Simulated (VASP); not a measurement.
# PbS (Galena) (Fm-3m) in VASP: single point with PBEsol

Aim: the single point of PbS (Galena) with PBEsol.

All numbers are computed with VASP 6.6.1; they aren't measurements. Logs are shortened: lines on timing, memory, paths and dates and some standing lists are left out, and cuts for length are marked.

**1. The structure**

It takes space group Fm-3m (No. 225, cubic). The conventional cell has a = 5.930 Å, b = 5.930 Å, c = 5.930 Å, α = 90.00°, β = 90.00°, γ = 90.00°. Pb (site symmetry m-3m) has 6 S at 2.96 Å as nearest neighbours. S (site symmetry m-3m) has 6 Pb at 2.96 Å as nearest neighbours.

**2. Single point, PBEsol, non-collinear spin, zero start, spin-orbit coupling**

The input, INCAR:

```
PREC = Accurate
ENCUT = 520
EDIFF = 1E-6
ISMEAR = 0
SIGMA = 0.01
LREAL = F
LASPH = T
NELM = 150
ALGO = Normal
ISIF = 2
LWAVE = F
LCHARG = F
LNONCOLLINEAR = T
MAGMOM = 0 0 0 0 0 0
LORBIT = 11
LSORBIT = T
GGA_COMPAT = F
LORBMOM = T
GGA = PS
NBANDS = 32
```

The input, KPOINTS:

```
Automatic mesh
0
Gamma
  10 10 10
```

The input, POSCAR:

```
PbS
1.0
    0.0000000000      2.9648500000      2.9648500000
    2.9648500000      0.0000000000      2.9648500000
    2.9648500000      2.9648500000      0.0000000000
Pb S
1 1
Direct
    0.0000000000      0.0000000000      0.0000000000
    0.5000000000      0.5000000000      0.5000000000
```

Potentials or basis: VASP PAW PBE potentials, release 64 (Pb_d, S).

Command:

```sh
$ cat potpaw_PBE.64/Pb_d/POTCAR potpaw_PBE.64/S/POTCAR > POTCAR
$ mpirun -np 1 vasp_ncl > vasp.out
```

OUTCAR:

```text
PREC = Accurate
   ENCUT = 520
   EDIFF = 1E-6
   ISMEAR = 0
   LREAL = F
   LASPH = T
   NELM = 150
   ISIF = 2
   LNONCOLLINEAR = T
   LORBIT = 11
   LSORBIT = T
   GGA = PS

 ion  position               nearest neighbor table
   1  0.000  0.000  0.000-   2 2.96   2 2.96   2 2.96   2 2.96   2 2.96   2 2.96
   2  0.500  0.500  0.500-   1 2.96   1 2.96   1 2.96   1 2.96   1 2.96   1 2.96

  LATTYP: Found a face centered cubic cell.
 ALAT       =     5.9297000000

  Lattice vectors:

 A1 = (   0.0000000000,   2.9648500000,   2.9648500000)
 A2 = (   2.9648500000,   0.0000000000,   2.9648500000)
 A3 = (   2.9648500000,   2.9648500000,   0.0000000000)

Analysis of symmetry for initial positions (statically):
=====================================================================
 Subroutine PRICEL returns:
 Original cell was already a primitive cell.

 Routine SETGRP: Setting up the symmetry group for a
 face centered cubic supercell.

 Subroutine GETGRP returns: Found 48 space group operations
[... 9 lines left out ...]

 Routine SETGRP: Setting up the symmetry group for a
 face centered cubic supercell.

 Subroutine GETGRP returns: Found 48 space group operations
 (whereof 48 operations were pure point group operations)
 out of a pool of 48 trial point group operations.

The dynamic configuration has the point symmetry O_h .

Analysis of structural, dynamic, and magnetic symmetry:
=====================================================================
 Subroutine PRICEL returns:
 Original cell was already a primitive cell.

 Routine SETGRP: Setting up the symmetry group for a
 face centered cubic supercell.

 Subroutine GETGRP returns: Found 48 space group operations
 (whereof 48 operations were pure point group operations)
 out of a pool of 48 trial point group operations.

The overall configuration has the point symmetry O_h .

 Subroutine INISYM returns: Found 48 space group operations
[... 5 lines left out ...]
                                     Primitive cell

  volume of cell :      52.1241

  direct lattice vectors                    reciprocal lattice vectors
     0.000000000  2.964850000  2.964850000    -0.168642596  0.168642596  0.168642596
     2.964850000  0.000000000  2.964850000     0.168642596 -0.168642596  0.168642596
     2.964850000  2.964850000  0.000000000     0.168642596  0.168642596 -0.168642596

  length of vectors
     4.192931080  4.192931080  4.192931080     0.292097544  0.292097544  0.292097544

  position of ions in fractional coordinates (direct lattice)
     0.000000000  0.000000000  0.000000000
     0.500000000  0.500000000  0.500000000

  ion indices of the primitive-cell ions
   primitive index   ion index
                 1           1
                 2           2

----------------------------------------------------------------------------------------

 KPOINTS: Automatic mesh

Automatic generation of k-mesh.
 Grid dimensions read from file:
 generate k-points for:   10   10   10

 Generating k-lattice:

  Cartesian coordinates                     Fractional coordinates (reciprocal lattice)
    -0.016864260  0.016864260  0.016864260     0.100000000  0.000000000  0.000000000
     0.016864260 -0.016864260  0.016864260     0.000000000  0.100000000  0.000000000
     0.016864260  0.016864260 -0.016864260     0.000000000  0.000000000  0.100000000

  Length of vectors
     0.029209754  0.029209754  0.029209754

  Shift w.r.t. Gamma in fractional coordinates (k-lattice)
     0.000000000  0.000000000  0.000000000

 Subroutine IBZKPT returns following result:
 ===========================================

 Found     47 irreducible k-points:

 Following reciprocal coordinates:
            Coordinates               Weight
  0.000000  0.000000  0.000000      1.000000
  0.100000  0.000000  0.000000      8.000000
  0.200000  0.000000  0.000000      8.000000
  0.300000  0.000000  0.000000      8.000000
  0.400000  0.000000  0.000000      8.000000
  0.500000  0.000000  0.000000      4.000000
[... 16 lines left out ...]
  0.300000  0.300000  0.000000      6.000000
  0.400000  0.300000  0.000000     24.000000
 [... further k-points ...]
   k-points           NKPTS =     47   k-points in BZ     NKDIM =     47   number of bands    NBANDS=     32
   number of dos      NEDOS =    301   number of ions     NIONS =      2
   total plane-waves  NPLWV =  32768
   dimension x,y,z NGX =    32 NGY =   32 NGZ =   32
   dimension x,y,z NGXF=    64 NGYF=   64 NGZF=   64
   ions per type =               1   1
   NGX,Y,Z   is equivalent  to a cutoff of  12.69, 12.69, 12.69 a.u.
   NGXF,Y,Z  is equivalent  to a cutoff of  25.38, 25.38, 25.38 a.u.
 SYSTEM =  unknown system
   PREC   = accura    normal or accurate (medium, high low for compatibility)
   ISTART =      0    job   : 0-new  1-cont  2-samecut
   ICHARG =      2    charge: 1-file 2-atom 10-const
   ISPIN  =      1    spin polarized calculation?
   LNONCOLLINEAR =      T non collinear calculations
   LSORBIT =      T    spin-orbit coupling
   LASPH  =      T    aspherical Exc in radial PAW
   ENCUT  =  520.0 eV  38.22 Ry    6.18 a.u.   7.80  7.80  7.80*2*pi/ulx,y,z
   NELM   =    150;   NELMIN=  2; NELMDL= -5     # of ELM steps
   EDIFF  = 0.1E-05   stopping-criterion for ELM
   LREAL  =      F    real-space projection
   EDIFFG = 0.1E-04   stopping-criterion for IOM
   NSW    =      0    number of steps for IOM
   IBRION =     -1    ionic relax: 0-MD 1-quasi-New 2-CG
   NFREE  =      0    steps in history (QN), initial steepest desc. (CG)
   ISIF   =      2    stress and relaxation
   ISYM   =      2    0-nonsym 1-usesym 2-fastsym
   POTIM  = 0.5000    time-step for ionic-motion
   TEBEG  =    0.0;   TEEND  =   0.0 temperature during run
   PSTRESS=    0.0 pullay stress
   NELECT =      20.0000    total number of electrons
   NUPDOWN=      -1.0000    fix difference up-down
   EMIN   =  10.00;   EMAX   =-10.00  energy-range for DOS
   EFERMI =   0.00;   METHOD = LEGACY
   ISMEAR =     0;   SIGMA  =   0.01  broadening in eV -4-tet -1-fermi 0-gaus
   EFERMI_NEDOS =   21; number of points for ismear=-14 and -15
   IALGO  =     38    algorithm
   IMIX   =      4    mixing-type and parameters
     AMIX     =   0.40;   BMIX     =  1.00
     AMIX_MAG =   1.60;   BMIX_MAG =  1.00
  volume/ion in A,a.u.               =      26.06       175.88
  Fermi-wavevector in a.u.,A,eV,Ry     =   1.189612  2.248041 19.254657  1.415177
  Thomas-Fermi vector in A             =   2.325716
   LORBIT       =     11    0 simple, 1 ext, 2 COOP (PROOUT), +10 PAW based schemes
   GGA     = PS    functional components
   LHFCALC =     F    Hartree Fock is set to
   AEXX    =    0.0000 exact exchange contribution
   IVDW    =     0    specifies the selected vdW correction
   LEPSILON=     F    determine dielectric tensor
   LRPA    =     F    only Hartree local field effects (RPA)
 Gauss-broadening in eV      SIGMA  =   0.01
  energy-cutoff  :      520.00
  volume of cell :       52.12
 maximum number of plane-waves:      2844
   NGX = 15   NGY = 15   NGZ = 15

 number of electron      19.9999998 magnetization       0.0000000      0.0000000      0.0000000

 number of electron      19.9999998 magnetization      -0.0000000     -0.0000000     -0.0000000

 number of electron      19.9999998 magnetization       0.0000000     -0.0000000     -0.0000000

 number of electron      19.9999998 magnetization      -0.0000000      0.0000000      0.0000000

 Free energy of the ion-electron system (eV)
  ---------------------------------------------------
  ext. energy  EPLUGINS =         0.00000000
  ---------------------------------------------------
  free energy    TOTEN  =        -9.83950098 eV

  energy without entropy =       -9.83950098  energy(sigma->0) =       -9.83950098

 E-fermi :   5.6316     XC(G=0):  -9.8906

 val. band max:        5.5920099045   @ k =   0.5000   0.0000   0.0000
 cond. band min:       5.6732026217   @ k =   0.5000   0.0000   0.0000
 fundamental gap:      0.0811927172
 Fermi energy:         5.6315730463

 k-point     1 :       0.0000    0.0000    0.0000
  band No.  band energies     occupation
      1     -12.5129      1.00000
      2     -12.5129      1.00000
      3     -12.5129      1.00000
      4     -12.5129      1.00000
      5      -9.9703      1.00000
      6      -9.9703      1.00000
[... 24 lines left out ...]
     31      12.4265      0.00000
     32      12.4265      0.00000
[... 774 lines left out ...]
      2     -12.5191      1.00000
      3     -12.5049      1.00000
      4     -12.5049      1.00000
      5     -10.0396      1.00000
      6     -10.0396      1.00000
[... 24 lines left out ...]
     31      16.6135      0.00000
     32      16.6135      0.00000

 [... further k-points ...]
[... 5 lines left out ...]
  --------------------------------------------------------------------------------------
  -------------------------------------------------------------------------------------
  Total       -0.3858942     -0.3858942     -0.3858942     -0.0000000     -0.0000000      0.0000000
  in kB      -11.8615292    -11.8615292    -11.8615292     -0.0000000     -0.0000000      0.0000000
  external PRESSURE =     -11.8615292 kB  Pullay stress =       0.0000000 kB

 VOLUME and BASIS-vectors are now :
 -----------------------------------------------------------------------------
  energy-cutoff  :      520.00
  volume of cell :       52.12
      direct lattice vectors                 reciprocal lattice vectors
     0.000000000  2.964850000  2.964850000    -0.168642596  0.168642596  0.168642596
     2.964850000  0.000000000  2.964850000     0.168642596 -0.168642596  0.168642596
     2.964850000  2.964850000  0.000000000     0.168642596  0.168642596 -0.168642596

 POSITION                                       TOTAL-FORCE (eV/Angst)
 -----------------------------------------------------------------------------------
      0.00000      0.00000      0.00000         0.000000      0.000000      0.000000
      2.96485      2.96485      2.96485         0.000000      0.000000     -0.000000
 -----------------------------------------------------------------------------------
    total drift:                                0.000000     -0.000000     -0.000000

  FREE ENERGIE OF THE ION-ELECTRON SYSTEM (eV)
  ---------------------------------------------------
  free  energy   TOTEN  =        -9.8395009752 eV

  energy  without entropy=       -9.8395009752  energy(sigma->0) =       -9.83950098

 orbital moment (x)

 # of ion     p       d       tot
 ----------------------------------------
  1         0.000  -0.000  -0.000
  2         0.000   0.000   0.000
 ----------------------------------------
            0.000  -0.000  -0.000

 orbital moment (y)

 # of ion     p       d       tot
 ----------------------------------------
  1         0.000  -0.000  -0.000
  2         0.000   0.000   0.000
 ----------------------------------------
            0.000  -0.000  -0.000

 orbital moment (z)

 # of ion     p       d       tot
 ----------------------------------------
  1         0.000   0.000   0.000
  2         0.000   0.000   0.000
 ----------------------------------------
            0.000   0.000   0.000

 Spin-Orbit-Coupling matrix elements

 Ion:    1  E_soc:     -0.8045480
 l=   1
     0.0000000    -0.0671431    -0.0671431
    -0.0671431     0.0000000    -0.0671431
    -0.0671431    -0.0671431     0.0000000
 l=   2
     0.0000000    -0.0135007     0.0000000    -0.0135007    -0.0534476
    -0.0135007     0.0000000    -0.0400857    -0.0135007    -0.0133619
     0.0000000    -0.0400857     0.0000000    -0.0400857     0.0000000
    -0.0135007    -0.0135007    -0.0400857     0.0000000    -0.0133619
    -0.0534476    -0.0133619     0.0000000    -0.0133619     0.0000000
 l=   3
     0.0000000     0.0000000     0.0000000     0.0000000     0.0000000     0.0000000     0.0000000
     0.0000000     0.0000000     0.0000000     0.0000000     0.0000000     0.0000000     0.0000000
     0.0000000     0.0000000     0.0000000     0.0000000     0.0000000     0.0000000     0.0000000
     0.0000000     0.0000000     0.0000000     0.0000000     0.0000000     0.0000000     0.0000000
     0.0000000     0.0000000     0.0000000     0.0000000     0.0000000     0.0000000     0.0000000
     0.0000000     0.0000000     0.0000000     0.0000000     0.0000000     0.0000000     0.0000000
     0.0000000     0.0000000     0.0000000     0.0000000     0.0000000     0.0000000     0.0000000

 Ion:    2  E_soc:     -0.0041416
 l=   1
     0.0000000    -0.0006903    -0.0006903
    -0.0006903     0.0000000    -0.0006903
    -0.0006903    -0.0006903     0.0000000
 l=   2
     0.0000000     0.0000000     0.0000000     0.0000000     0.0000000
     0.0000000     0.0000000     0.0000000     0.0000000     0.0000000
     0.0000000     0.0000000     0.0000000     0.0000000     0.0000000
     0.0000000     0.0000000     0.0000000     0.0000000     0.0000000
     0.0000000     0.0000000     0.0000000     0.0000000     0.0000000
 l=   3
     0.0000000     0.0000000     0.0000000     0.0000000     0.0000000     0.0000000     0.0000000
     0.0000000     0.0000000     0.0000000     0.0000000     0.0000000     0.0000000     0.0000000
     0.0000000     0.0000000     0.0000000     0.0000000     0.0000000     0.0000000     0.0000000
     0.0000000     0.0000000     0.0000000     0.0000000     0.0000000     0.0000000     0.0000000
     0.0000000     0.0000000     0.0000000     0.0000000     0.0000000     0.0000000     0.0000000
     0.0000000     0.0000000     0.0000000     0.0000000     0.0000000     0.0000000     0.0000000
     0.0000000     0.0000000     0.0000000     0.0000000     0.0000000     0.0000000     0.0000000

 total charge

# of ion       s       p       d       tot
------------------------------------------
    1        1.464   0.535   9.845  11.845
    2        1.350   2.297   0.000   3.647
--------------------------------------------------
tot          2.814   2.832   9.845  15.491

 magnetization (x)

# of ion       s       p       d       tot
------------------------------------------
    1       -0.000   0.000   0.000  -0.000
    2        0.000   0.000   0.000   0.000
--------------------------------------------------
tot         -0.000   0.000   0.000  -0.000

 magnetization (y)

# of ion       s       p       d       tot
------------------------------------------
    1       -0.000  -0.000   0.000  -0.000
    2        0.000   0.000   0.000   0.000
--------------------------------------------------
tot         -0.000  -0.000   0.000  -0.000

 magnetization (z)

# of ion       s       p       d       tot
------------------------------------------
    1       -0.000  -0.000   0.000  -0.000
    2        0.000   0.000   0.000   0.000
--------------------------------------------------
tot         -0.000  -0.000   0.000  -0.000
```

Wall time 57 s (1 thread of Intel Xeon 6975P-C (Granite Rapids), shared host); peak memory 0.36 GiB.

Results:

* Free energy: -9.8395 eV
* Pressure: -1.2 GPa
* Net moment: 0.00 μB per cell
* Valence electrons inside the program's atomic spheres: Pb 11.85; S 3.65

Moments on the atoms (μB; x, y, z):
```
Pb  0.00 0.00 0.00
S   0.00 0.00 0.00
```

Caveat: the PAW data sets were made with another functional, which shifts forces and pressure a little.
